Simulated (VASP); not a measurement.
# TePdSe (P3m1) in VASP: a series of runs

Runs on TePdSe. Level: PBEsol. Tasks: single point.

Program: VASP 6.6.1. These are calculated values, not measurements. Logs are shortened: lines on timing, memory, paths and dates and some standing lists are left out, and cuts for length are marked.

## 1. The cell of the first run

It takes space group P3m1 (No. 156, trigonal). Conventional cell: a = 3.940 Å, b = 3.940 Å, c = 5.046 Å, α = 90.00°, β = 90.00°, γ = 120.00°. Te (site symmetry 3m) has 3 Pd at 2.67 Å and 6 Se at 3.29 to 3.51 Å within 3.6 Å. Within 3.4 Å of Pd (site symmetry 3m) lie 3 Se at 2.61 Å and 3 Te at 2.67 Å. Se (site symmetry 3m) has 3 Pd at 2.61 Å and 6 Te at 3.29 to 3.51 Å within 3.6 Å.

## 2. Single point, PBEsol

The input, INCAR:

```
SYSTEM = TePdSe
  PREC = Accurate
  ENCUT = 500
  EDIFF = 1E-6
  ISMEAR = 0
  SIGMA = 0.1
  LREAL = .FALSE.
  LASPH = .TRUE.
  NELM = 120
  ALGO = Normal
  ISIF = 2
  LWAVE = .FALSE.
  LCHARG = .FALSE.
  GGA = PS
  NBANDS = 18
  GGA_COMPAT = .FALSE.
```

The input, KPOINTS:

```
Automatic mesh
0
G
  9 9 6
  0 0 0
```

The input, POSCAR:

```
TePdSe
1.0
    3.9404900759      0.0000000000      0.0000000000
   -1.9702450380      3.4125649667      0.0000000000
    0.0000000000      0.0000000000      5.0456014118
Te Pd Se
1 1 1
Direct
    0.0000000000      0.0000000000      0.7305490000
    0.3333333333      0.6666666667      0.0089110000
    0.6666666667      0.3333333333      0.2605410000
```

Potentials or basis: VASP PAW PBE potentials, release 64 (Te, Pd, Se).

On the command line:

```bash
$ cat potpaw_PBE.64/Te/POTCAR potpaw_PBE.64/Pd/POTCAR potpaw_PBE.64/Se/POTCAR > POTCAR
$ mpirun -np 1 vasp_std > vasp.out
```

OUTCAR:

```text
SYSTEM = TePdSe
   PREC = Accurate
   ENCUT = 500
   EDIFF = 1E-6
   ISMEAR = 0
   LREAL = .FALSE.
   LASPH = .TRUE.
   NELM = 120
   ISIF = 2
   GGA = PS

 ion  position               nearest neighbor table
   1  0.000  0.000  0.731-   2 2.67   2 2.67   2 2.67
   2  0.333  0.667  0.009-   3 2.61   3 2.61   3 2.61   1 2.67   1 2.67   1 2.67
   3  0.667  0.333  0.261-   2 2.61   2 2.61   2 2.61

  LATTYP: Found a hexagonal cell.
 ALAT       =     3.9404900759
 C/A-ratio  =     1.2804502269

  Lattice vectors:

 A1 = (   3.9404900759,   0.0000000000,   0.0000000000)
 A2 = (  -1.9702450380,   3.4125649667,   0.0000000000)
 A3 = (   0.0000000000,   0.0000000000,   5.0456014118)

Analysis of symmetry for initial positions (statically):
=====================================================================
 Subroutine PRICEL returns:
 Original cell was already a primitive cell.

 Routine SETGRP: Setting up the symmetry group for a
 hexagonal supercell.

 Subroutine GETGRP returns: Found  6 space group operations
 (whereof  6 operations were pure point group operations)
 out of a pool of 24 trial point group operations.

The static configuration has the point symmetry C_3v.

Analysis of symmetry for dynamics (positions and initial velocities):
=====================================================================
 Subroutine PRICEL returns:
 Original cell was already a primitive cell.

 Routine SETGRP: Setting up the symmetry group for a
 hexagonal supercell.

 Subroutine GETGRP returns: Found  6 space group operations
 (whereof  6 operations were pure point group operations)
 out of a pool of 24 trial point group operations.

The dynamic configuration has the point symmetry C_3v.

 Subroutine INISYM returns: Found  6 space group operations
 (whereof  6 operations are pure point group operations),
 and found     1 'primitive' translations

----------------------------------------------------------------------------------------

                                     Primitive cell

  volume of cell :      67.8491

  direct lattice vectors                    reciprocal lattice vectors
     3.940490076  0.000000000  0.000000000     0.253775541  0.146517357  0.000000000
    -1.970245038  3.412564967  0.000000000     0.000000000  0.293034714  0.000000000
     0.000000000  0.000000000  5.045601412     0.000000000  0.000000000  0.198192429

  length of vectors
[... 84 lines left out ...]
   EDIFF  = 0.1E-05   stopping-criterion for ELM
   LREAL  =      F    real-space projection
   EDIFFG = 0.1E-04   stopping-criterion for IOM
   NSW    =      0    number of steps for IOM
   IBRION =     -1    ionic relax: 0-MD 1-quasi-New 2-CG
   NFREE  =      0    steps in history (QN), initial steepest desc. (CG)
   ISIF   =      2    stress and relaxation
   ISYM   =      2    0-nonsym 1-usesym 2-fastsym
   POTIM  = 0.5000    time-step for ionic-motion
   TEBEG  =    0.0;   TEEND  =   0.0 temperature during run
   PSTRESS=    0.0 pullay stress
   NELECT =      22.0000    total number of electrons
   NUPDOWN=      -1.0000    fix difference up-down
   EMIN   =  10.00;   EMAX   =-10.00  energy-range for DOS
   EFERMI =   0.00;   METHOD = LEGACY
   ISMEAR =     0;   SIGMA  =   0.10  broadening in eV -4-tet -1-fermi 0-gaus
   EFERMI_NEDOS =   21; number of points for ismear=-14 and -15
   IALGO  =     38    algorithm
   IMIX   =      4    mixing-type and parameters
     AMIX     =   0.40;   BMIX     =  1.00
     AMIX_MAG =   1.60;   BMIX_MAG =  1.00
  volume/ion in A,a.u.               =      22.62       152.62
  Fermi-wavevector in a.u.,A,eV,Ry     =   1.124694  2.125363 17.210505  1.264936
  Thomas-Fermi vector in A             =   2.261367
   LORBIT       =      0    0 simple, 1 ext, 2 COOP (PROOUT), +10 PAW based schemes
   GGA     = PS    functional components
   LHFCALC =     F    Hartree Fock is set to
   AEXX    =    0.0000 exact exchange contribution
   IVDW    =     0    specifies the selected vdW correction
   LEPSILON=     F    determine dielectric tensor
   LRPA    =     F    only Hartree local field effects (RPA)
 non-spin polarized calculation
 Gauss-broadening in eV      SIGMA  =   0.10
  energy-cutoff  :      500.00
  volume of cell :       67.85
 maximum number of plane-waves:      1740
 NGX is ok and might be reduce to    30
   NGX = 15   NGY = 15   NGZ = 19

 number of electron      21.9999998 magnetization

 Free energy of the ion-electron system (eV)
  ---------------------------------------------------
  ext. energy  EPLUGINS =         0.00000000
  ---------------------------------------------------
  free energy    TOTEN  =       -14.37889090 eV

  energy without entropy =      -14.37541618  energy(sigma->0) =      -14.37715354

 E-fermi :   6.7330     XC(G=0): -10.6366

 val. band max:        6.6440822127   @ k =  -0.2222  -0.4444   0.1667
 cond. band min:       6.7963174835   @ k =  -0.1111   0.3333   0.3333
 fundamental gap:      0.1522352709
 Fermi energy:         6.7330410787

 k-point     1 :       0.0000    0.0000    0.0000
  band No.  band energies     occupation
      1      -7.3953      2.00000
      2      -4.2599      2.00000
      3       0.7623      2.00000
      4       1.7429      2.00000
      5       1.7429      2.00000
      6       3.5214      2.00000
[... 481 lines left out ...]
      5       2.2254      2.00000
      6       2.7212      2.00000
[... 10 lines left out ...]
     17      14.5194      0.00000
     18      15.7854      0.00000

 [... further k-points ...]

------------------------ aborting loop because EDIFF is reached ----------------------------------------

  FORCE on cell =-STRESS in cart. coord.  units (eV):
  Direction    XX          YY          ZZ          XY          YZ          ZX
  --------------------------------------------------------------------------------------
  -------------------------------------------------------------------------------------
  Total       -1.5715514     -1.5715518     -1.8012704      0.0000000      0.0000000     -0.0000000
  in kB      -37.1103508    -37.1103607    -42.5348979      0.0000000      0.0000000     -0.0000000
  external PRESSURE =     -38.9185365 kB  Pullay stress =       0.0000000 kB

 VOLUME and BASIS-vectors are now :
 -----------------------------------------------------------------------------
  energy-cutoff  :      500.00
  volume of cell :       67.85
      direct lattice vectors                 reciprocal lattice vectors
     3.940490076  0.000000000  0.000000000     0.253775541  0.146517357  0.000000000
    -1.970245038  3.412564967  0.000000000     0.000000000  0.293034714  0.000000000
     0.000000000  0.000000000  5.045601412     0.000000000  0.000000000  0.198192429

 POSITION                                       TOTAL-FORCE (eV/Angst)
 -----------------------------------------------------------------------------------
      0.00000      0.00000      3.68606        -0.000000     -0.000000      0.110804
     -0.00000      2.27504      0.04496        -0.000000      0.000000      0.067985
      1.97025      1.13752      1.31459         0.000000     -0.000000     -0.178789
 -----------------------------------------------------------------------------------
    total drift:                               -0.000000     -0.000002     -0.000188

  FREE ENERGIE OF THE ION-ELECTRON SYSTEM (eV)
  ---------------------------------------------------
  free  energy   TOTEN  =       -14.3788909029 eV

  energy  without entropy=      -14.3754161806  energy(sigma->0) =      -14.37715354
```

stdout:

```text
POSCAR found type information on POSCAR TePdSe
 POSCAR found :  3 types and       3 ions
 scaLAPACK will be used
 -----------------------------------------------------------------------------
|                                                                             |
|                                                                             |
|     You enforced a specific xc type in the INCAR file but a different       |
|     I HOPE YOU KNOW WHAT YOU ARE DOING!                                     |
|                                                                             |
 -----------------------------------------------------------------------------

 LDA part: xc-table for (Slater+PW92), standard interpolation
 POSCAR, INCAR and KPOINTS ok, starting setup
 FFT: planning ... GRIDC
 FFT: planning ... GRID_SOFT
 FFT: planning ... GRID
 WAVECAR not read
 entering main loop
```

Wall time 51 s (1 thread of Intel Xeon 8481C, shared host); peak memory 0.24 GiB.

Results:

```yaml
Free_energy: -14.3789 eV
Pressure: -3.9 GPa
Largest_force: 0.179 eV/Å
Band_gap_on_the_k_mesh: zero (bands 11 and 12 overlap by 1.50 eV)
```

Forces on the atoms (eV/Å):
```
Te   0.000  0.000  0.111
Pd   0.000  0.000  0.068
Se   0.000  0.000 -0.179
```

Caveat: the cell stands under tension; the PAW data sets were made with another functional, which shifts forces and pressure a little; spin-orbit coupling is left out, which moves the levels of the heavy elements.

## 3. Single point, PBEsol

This run uses another cell than the first one, of 23.29 Å³/atom.

The input, INCAR:

```
ALGO     = Normal         # electronic algorithm
EDIFF    = 1E-6           # SCF threshold, eV
ENCUT    = 500            # plane-wave cutoff, eV
GGA      = PS             # functional
GGA_COMPAT= False        
ISIF     = 2              # what is computed and relaxed
ISMEAR   = 0              # smearing method
LASPH    = True           # aspherical terms in the spheres
LCHARG   = False          # write CHGCAR
LREAL    = False          # projectors in reciprocal space
LWAVE    = False          # write WAVECAR
NBANDS   = 18             # bands
NELM     = 120            # most SCF steps
PREC     = Accurate       # precision mode
SIGMA    = 0.1            # smearing width, eV
```

The input, KPOINTS:

```
k-points
0
Gamma
  9 9 6
```

The input, POSCAR:

```
TePdSe
1.0
    3.9791247953      0.0000000000      0.0000000000
   -1.9895623976      3.4460236196      0.0000000000
    0.0000000000      0.0000000000      5.0950712469
Te Pd Se
1 1 1
Direct
    0.0000000000      0.0000000000      0.7305490000
    0.3333333333      0.6666666667      0.0089110000
    0.6666666667      0.3333333333      0.2605410000
```

Potentials or basis: VASP PAW PBE potentials, release 64 (Te, Pd, Se).

On the command line:

```bash
$ cat potpaw_PBE.64/Te/POTCAR potpaw_PBE.64/Pd/POTCAR potpaw_PBE.64/Se/POTCAR > POTCAR
$ mpirun -np 1 vasp_std > vasp.out
```

It took 2 min on 1 thread of Intel Xeon (Emerald Rapids), shared host; peak memory 0.24 GiB.

It converged, with:

```
Free energy            : -14.3148 eV
Pressure               : -6.2 GPa
Largest force          : 0.339 eV/Å
Band gap on the k mesh : zero (bands 11 and 12 overlap by 1.46 eV)
```

Forces on the atoms (eV/Å):
```
Te   0.000  0.000  0.324
Pd   0.000  0.000  0.015
Se   0.000  0.000 -0.339
```

Levels at points of the mesh, in eV from the Fermi level:
| k point | band 8 | band 9 | band 10 | band 11 | band 12 | band 13 | band 14 | band 15 |
| --- | --- | --- | --- | --- | --- | --- | --- | --- |
| (0.00, 0.00, 0.00) | -2.04 | -0.26 | -0.26 | 0.94 | 0.94 | 1.45 | 3.42 | 4.99 |
| (0.00, 0.00, 0.50) | -2.12 | -1.02 | -0.93 | -0.93 | 1.92 | 1.92 | 5.10 | 6.31 |

Caveat: the cell stands under tension; the PAW data sets were made with another functional, which shifts forces and pressure a little; spin-orbit coupling is left out, which moves the levels of the heavy elements.

The gap in the log of VASP goes by the Fermi energy; the results here count the filled bands.